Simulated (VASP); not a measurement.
Wanted: the native input for a VASP 6.6.1 run.

```
Task                   : single point
Functional             : PBE
Potentials or basis    : VASP PAW PBE potentials, release 64 (W_sv, B)
Cutoff                 : 520 eV
k mesh                 : 10 × 10 × 9
Occupations            : gaussian, width 0.05 eV
Spin                   : no spin polarisation
Further INCAR settings : ALGO = Normal; EDIFF = 1e-07
```

The structure of B2W lies in POSCAR:

```
B2W
1.0
    3.0200000000      0.0000000000      0.0000000000
   -1.5100000000      2.6153967194      0.0000000000
    0.0000000000      0.0000000000      3.0500000000
W B
1 2
Direct
    0.0000000000      0.0000000000      0.0000000000
    0.6666666667      0.3333333333      0.5000000000
    0.3333333333      0.6666666667      0.5000000000
```

The input as run:

INCAR

```
PREC = Accurate
ENCUT = 520
EDIFF = 1E-7
ISMEAR = 0
SIGMA = 0.05
LREAL = F
LASPH = T
NELM = 80
ALGO = Normal
ISIF = 2
LWAVE = F
LCHARG = T
GGA = PE
LELF = T
LVHAR = T
```

KPOINTS

```
Automatic mesh
0
Gamma
  10 10 9
```

Potentials or basis: VASP PAW PBE potentials, release 64 (W_sv, B).

Run with:

```bash
$ cat potpaw_PBE.64/W_sv/POTCAR potpaw_PBE.64/B/POTCAR > POTCAR
$ mpirun -np 1 vasp_std > vasp.out
```

It gave:

```yaml
Pressure: 38.4 GPa
Band_gap_on_the_k_mesh: none (metal or under the smearing width)
```

Caveat: the pressure on the cell as given is tens of GPa.

Wall time 10 s on 1 thread of Intel(R) Xeon(R) Platinum 8488C (Sapphire Rapids) (shared host), peak memory 0.15 GiB.
